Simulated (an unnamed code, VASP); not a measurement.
One calculation of TiB, two programs

File INCAR:

```
PREC = Accurate
ENCUT = 600
EDIFF = 1E-6
ISMEAR = 0
SIGMA = 0.1
LREAL = False
LASPH = True
NELM = 100
ALGO = Fast
ISIF = 3
LWAVE = False
LCHARG = False
GGA = PE
IBRION = 2
NSW = 80
EDIFFG = -0.01
```

File KPOINTS:

```
Automatic mesh
0
Gamma
  16 16 14
```

Contents of POSCAR:

```
TiB
1.0
    2.5711073112      0.0000000000      0.0000000000
    0.0000000000      2.5711073112      0.0000000000
    0.0000000000      0.0000000000      3.2242555640
Ti B
1 1
Direct
    0.5000000000      0.5000000000      0.5000000000
    0.0000000000      0.0000000000      0.0000000000
```

Input for the unnamed code:

```yaml
crystal:
  lattice:
    - [2.5711073112, 0.0, 0.0]
    - [0.0, 2.5711073112, 0.0]
    - [0.0, 0.0, 3.224255564]
  atoms:
    - { symbol: Ti, position: [0.5, 0.5, 0.5] }
    - { symbol: B, position: [0.0, 0.0, 0.0] }
basis:
  ecutwfc: 420
kpoints:
  mp_grid: { grid: [16, 16, 14] }
hamiltonian:
  xc: pbe
scf:
  occupations: { method: gaussian, width: 0.1 }
output:
  forces: true
  stress: true
  eigenvalues: true
relax:
  adjacent_minimum: "off"
  f_tol: 0.01
  max_steps: 60
  cell: { stress_tol: 0.1 }
```

Alike in both runs: task relaxation of cell and atoms; functional PBE; k mesh 16 × 16 × 14; occupations gaussian, width 0.1 eV; no spin polarisation.

```csv
,VASP,unnamed code
version,VASP 6.6.1,unnamed code
potentials or method,"VASP PAW PBE potentials, release 64 (Ti_sv, B)","scalar-relativistic, plane waves, PAW"
plane-wave cutoff (eV),600,420
valence electrons in the cell,15,15
```

```tsv
	VASP	unnamed code	unnamed code less VASP
gap on the k mesh at the Fermi level, each at its own relaxed structure (eV)	none	none	-
relaxed volume (Å³/atom)	10.64	10.64	+0.002
relaxed cell length with the largest relative difference (Å)	3.215	3.214	-0.0007
```

A gap of «none» marks a metal or a gap that the smearing closes.

Run times:

- unnamed code: 25 s of wall time on 1 thread (processor not recorded), started by `dft run input.yaml --threads 1 --pin off --max-ram 1331MiB --backend cpu --events-out ev --progress --plain --runs-dir out`.

Each time is that of a single run on a shared host, so it is rough. The unnamed code's time covers its whole relaxation, of 4 steps. The unnamed code was a development build.
